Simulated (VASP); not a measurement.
# LuTl3 (Pm-3m) in VASP: notebook, part 2 of 2

VASP 6.6.1. The steps go on from the part before.

## Step 3: Single point, PBEsol

This run uses another cell than the first one, of 22.95 Å³/atom.

Contents of INCAR:

```
SYSTEM = LuTl3
PREC     = Accurate       ! precision mode
ENCUT    = 520            ! plane-wave cutoff, eV
EDIFF    = 1E-6           ! SCF threshold, eV
ISMEAR   = 1              ! smearing method
SIGMA    = 0.3            ! smearing width, eV
LREAL    = .FALSE.        ! projectors in reciprocal space
LASPH    = .TRUE.         ! aspherical terms in the spheres
NELM     = 60             ! most SCF steps
ALGO     = Normal         ! electronic algorithm
ISIF     = 2              ! what is computed and relaxed
LWAVE    = .FALSE.        ! write WAVECAR
LCHARG   = .FALSE.        ! write CHGCAR
GGA      = PS             ! functional
NBANDS   = 40             ! bands
```

Contents of KPOINTS:

```
regular mesh
0
G
  5 5 5
  0 0 0
```

Contents of POSCAR:

```
LuTl3
1.0
    4.5108669760      0.0000000000      0.0000000000
    0.0000000000      4.5108669760      0.0000000000
    0.0000000000      0.0000000000      4.5108669760
Lu Tl
1 3
Direct
    0.0000000000      0.0000000000      0.0000000000
    0.0000000000      0.5000000000      0.5000000000
    0.5000000000      0.0000000000      0.5000000000
    0.5000000000      0.5000000000      0.0000000000
```

Potentials or basis: VASP PAW PBE potentials, release 64 (Lu, Tl_d).

Launch:

```
> cat potpaw_PBE.64/Lu/POTCAR potpaw_PBE.64/Tl_d/POTCAR > POTCAR
> mpirun -np 1 vasp_std > vasp.out
```

OUTCAR:

```text
SYSTEM = LuTl3
   PREC = Accurate
   ENCUT = 520
   EDIFF = 1E-6
   ISMEAR = 1
   LREAL = .FALSE.
   LASPH = .TRUE.
   NELM = 60
   ISIF = 2
   GGA = PS

 ion  position               nearest neighbor table
   1  0.000  0.000  0.000-   2 3.19   3 3.19   4 3.19   2 3.19   3 3.19   2 3.19   4 3.19   2 3.19
                             3 3.19   4 3.19   3 3.19   4 3.19
   2  0.000  0.500  0.500-   1 3.19   3 3.19   4 3.19   1 3.19   4 3.19   1 3.19   3 3.19   1 3.19
                             3 3.19   4 3.19   4 3.19   3 3.19
   3  0.500  0.000  0.500-   1 3.19   2 3.19   4 3.19   1 3.19   4 3.19   2 3.19   4 3.19   4 3.19
                             1 3.19   2 3.19   1 3.19   2 3.19
   4  0.500  0.500  0.000-   1 3.19   2 3.19   3 3.19   2 3.19   3 3.19   1 3.19   3 3.19   3 3.19
                             1 3.19   2 3.19   2 3.19   1 3.19

  LATTYP: Found a simple cubic cell.
 ALAT       =     4.5108669760

  Lattice vectors:

 A1 = (   4.5108669760,   0.0000000000,   0.0000000000)
 A2 = (   0.0000000000,   4.5108669760,   0.0000000000)
 A3 = (   0.0000000000,   0.0000000000,   4.5108669760)

Analysis of symmetry for initial positions (statically):
=====================================================================
 Subroutine PRICEL returns:
 Original cell was already a primitive cell.
[... 164 lines left out ...]
 fundamental gap:      0.0603432245
 Fermi energy:         7.4974736065

 k-point     1 :       0.0000    0.0000    0.0000
  band No.  band energies     occupation
      1     -49.0362      2.00000
      2     -19.7187      2.00000
      3     -19.7187      2.00000
      4     -19.7187      2.00000
      5      -4.7968      2.00000
      6      -4.7049      2.00000
[... 419 lines left out ...]
     39      12.3707     -0.00000
     40      16.1416      0.00000

------------------------ aborting loop because EDIFF is reached ----------------------------------------

  FORCE on cell =-STRESS in cart. coord.  units (eV):
  Direction    XX          YY          ZZ          XY          YZ          ZX
  --------------------------------------------------------------------------------------
  -------------------------------------------------------------------------------------
  Total        3.7989833      3.7989833      3.7989833     -0.0000000     -0.0000000      0.0000000
  in kB       66.3128819     66.3128819     66.3128819     -0.0000000     -0.0000000      0.0000000
  external PRESSURE =      66.3128819 kB  Pullay stress =       0.0000000 kB

 VOLUME and BASIS-vectors are now :
 -----------------------------------------------------------------------------
  energy-cutoff  :      520.00
  volume of cell :       91.79
      direct lattice vectors                 reciprocal lattice vectors
     4.510866976  0.000000000  0.000000000     0.221686874  0.000000000  0.000000000
     0.000000000  4.510866976  0.000000000     0.000000000  0.221686874  0.000000000
     0.000000000  0.000000000  4.510866976     0.000000000  0.000000000  0.221686874

 POSITION                                       TOTAL-FORCE (eV/Angst)
 -----------------------------------------------------------------------------------
      0.00000      0.00000      0.00000         0.000000      0.000000      0.000000
      0.00000      2.25543      2.25543         0.000000      0.000000      0.000000
      2.25543      0.00000      2.25543         0.000000      0.000000      0.000000
      2.25543      2.25543      0.00000         0.000000      0.000000      0.000000
 -----------------------------------------------------------------------------------
    total drift:                                0.000000      0.000000      0.000000

  FREE ENERGIE OF THE ION-ELECTRON SYSTEM (eV)
  ---------------------------------------------------
  free  energy   TOTEN  =       -13.5029130915 eV

  energy  without entropy=      -13.4781026768  energy(sigma->0) =      -13.49464295
```

OSZICAR:

```text
N       E                     dE             d eps       ncg     rms          rms(c)
DAV:   1     0.431352642857E+03    0.43135E+03   -0.30207E+04  1184   0.455E+03
DAV:   2     0.173248322639E+02   -0.41403E+03   -0.39717E+03   992   0.650E+02
DAV:   3    -0.124545700776E+02   -0.29779E+02   -0.29101E+02   888   0.108E+02
DAV:   4    -0.138903966692E+02   -0.14358E+01   -0.14231E+01  1048   0.218E+01
DAV:   5    -0.139628319896E+02   -0.72435E-01   -0.72398E-01  1072   0.412E+00    0.917E+00
DAV:   6    -0.135873122554E+02    0.37552E+00   -0.74247E-01  1064   0.862E+00    0.581E+00
DAV:   7    -0.135089666412E+02    0.78346E-01   -0.27462E-01  1096   0.422E+00    0.191E+00
DAV:   8    -0.135028068221E+02    0.61598E-02   -0.31554E-02  1104   0.149E+00    0.188E-01
DAV:   9    -0.135029223588E+02   -0.11554E-03   -0.18390E-03  1024   0.240E-01    0.148E-01
DAV:  10    -0.135029154807E+02    0.68781E-05   -0.14900E-04  1104   0.991E-02    0.389E-02
DAV:  11    -0.135029128660E+02    0.26147E-05   -0.18239E-05  1056   0.337E-02    0.549E-03
DAV:  12    -0.135029130915E+02   -0.22543E-06   -0.18653E-06   800   0.148E-02
   1 F= -.13502913E+02 E0= -.13494643E+02  d E =-.248104E-01
```

stdout:

```text
POSCAR found type information on POSCAR LuTl
 POSCAR found :  2 types and       4 ions
 scaLAPACK will be used
 -----------------------------------------------------------------------------
|                                                                             |
|                                                                             |
|     You enforced a specific xc type in the INCAR file but a different       |
|     I HOPE YOU KNOW WHAT YOU ARE DOING!                                     |
|                                                                             |
 -----------------------------------------------------------------------------

 LDA part: xc-table for (Slater+PW92), standard interpolation
 POSCAR, INCAR and KPOINTS ok, starting setup
 FFT: planning ... GRIDC
 FFT: planning ... GRID_SOFT
 FFT: planning ... GRID
 WAVECAR not read
 entering main loop
```

Wall time 19 s (1 thread of Intel Xeon 6975P-C (Granite Rapids), shared host); peak memory 0.22 GiB.

What came out:

* Free energy: -13.5029 eV
* Pressure: 6.6 GPa
* Band gap on the k mesh: zero (bands 32 and 33 overlap by 2.14 eV)

Caveat: the cell stands under pressure; so wide a smearing shifts energies and pressures; the PAW data sets were made with another functional, which shifts forces and pressure a little; spin-orbit coupling is left out, which moves the levels of the heavy elements.

## Step 4: Single point, PBEsol

This run uses another cell than the first one, of 23.94 Å³/atom.

Contents of INCAR:

```
PREC = Accurate ; ENCUT = 520
EDIFF = 1E-7 ; ISMEAR = 1
SIGMA = 0.3 ; LREAL = F
LASPH = T ; NELM = 80
ALGO = Normal ; ISIF = 2
LWAVE = F ; LCHARG = T
GGA = PS ; LELF = T
LVHAR = T ; NBANDS = 40
```

Contents of KPOINTS:

```
regular mesh
0
Gamma
  5 5 5
```

Contents of POSCAR:

```
LuTl3
1.0
    4.5753166403      0.0000000000      0.0000000000
    0.0000000000      4.5753166403      0.0000000000
    0.0000000000      0.0000000000      4.5753166403
Lu Tl
1 3
Direct
    0.0000000000      0.0000000000      0.0000000000
    0.0000000000      0.5000000000      0.5000000000
    0.5000000000      0.0000000000      0.5000000000
    0.5000000000      0.5000000000      0.0000000000
```

Launch:

```
> cat potpaw_PBE.64/Lu/POTCAR potpaw_PBE.64/Tl_d/POTCAR > POTCAR
> mpirun -np 1 vasp_std > vasp.out
```

Run time: 28 s. Hardware: 1 thread of Intel Xeon 6975P-C (Granite Rapids), shared host; peak memory 0.22 GiB.

Results (log left out):

```
Free energy            : -13.6261 eV
Pressure               : 3.1 GPa
Band gap on the k mesh : zero (bands 32 and 33 overlap by 2.10 eV)
```

Levels at points of the mesh, in eV from the Fermi level:
```tsv
k point	band 30	band 31	band 32	band 33	band 34	band 35
(0.00, 0.00, 0.00)	-1.52	-1.52	-1.52	2.74	2.74	2.74
```

Caveat: the cell stands under pressure; so wide a smearing shifts energies and pressures; the PAW data sets were made with another functional, which shifts forces and pressure a little; spin-orbit coupling is left out, which moves the levels of the heavy elements.

## Step 5: Single point, PBEsol

This run uses another cell than the first one, of 24.94 Å³/atom.

Contents of INCAR:

```
SYSTEM = LuTl3
PREC     = Accurate       ! precision mode
ENCUT    = 520            ! plane-wave cutoff, eV
EDIFF    = 1E-6           ! SCF threshold, eV
ISMEAR   = 1              ! smearing method
SIGMA    = 0.3            ! smearing width, eV
LREAL    = .False.        ! projectors in reciprocal space
LASPH    = .True.         ! aspherical terms in the spheres
NELM     = 100            ! most SCF steps
ALGO     = Normal         ! electronic algorithm
ISIF     = 2              ! what is computed and relaxed
LWAVE    = .False.        ! write WAVECAR
LCHARG   = .False.        ! write CHGCAR
GGA      = PS             ! functional
NBANDS   = 40             ! bands
```

Contents of KPOINTS:

```
regular mesh
0
Gamma
  5 5 5
  0 0 0
```

Contents of POSCAR:

```
LuTl3
1.0
    4.6380000000      0.0000000000      0.0000000000
    0.0000000000      4.6380000000      0.0000000000
    0.0000000000      0.0000000000      4.6380000000
Lu Tl
1 3
Direct
    0.0000000000      0.0000000000      0.0000000000
    0.0000000000      0.5000000000      0.5000000000
    0.5000000000      0.0000000000      0.5000000000
    0.5000000000      0.5000000000      0.0000000000
```

Launch:

```
> cat potpaw_PBE.64/Lu/POTCAR potpaw_PBE.64/Tl_d/POTCAR > POTCAR
> mpirun -np 1 vasp_std > vasp.out
```

It took 20 s on 1 thread of Intel Xeon 6975P-C (Granite Rapids), shared host; peak memory 0.22 GiB.

Results (log left out):

```
Free energy            : -13.6719 eV
Pressure               : 0.4 GPa
Band gap on the k mesh : zero (bands 32 and 33 overlap by 2.07 eV)
```

Levels at points of the mesh, in eV from the Fermi level:
```
           k point  band 30  band 31  band 32  band 33  band 34  band 35
(0.00, 0.00, 0.00)    -1.45    -1.45    -1.45     2.58     2.62     2.62
```

Caveat: so wide a smearing shifts energies and pressures; the PAW data sets were made with another functional, which shifts forces and pressure a little; spin-orbit coupling is left out, which moves the levels of the heavy elements.

## Step 6: Summary

| cell | gap on the mesh (eV) | pressure (GPa) |
| --- | --- | --- |
| a = 4.445 Å, 4 atoms | none | 11.1 |
| a = 4.511 Å, 4 atoms | none | 6.6 |
| a = 4.575 Å, 4 atoms | none | 3.1 |
| a = 4.638 Å, 4 atoms | none | 0.4 |

Alike in all rows: task single point; level PBEsol; potentials or basis VASP PAW PBE potentials, release 64 (Lu, Tl_d); no spin polarisation; k mesh 5 × 5 × 5; cutoff (eV) 520; smearing methfessel-paxton 0.3 eV.

Caveats: so wide a smearing shifts energies and pressures; the PAW data sets were made with another functional, which shifts forces and pressure a little; spin-orbit coupling is left out, which moves the levels of the heavy elements; the cell stands under pressure (at least some runs).

Total energies depend on the potentials used, so only differences within one code and one set of settings carry meaning.
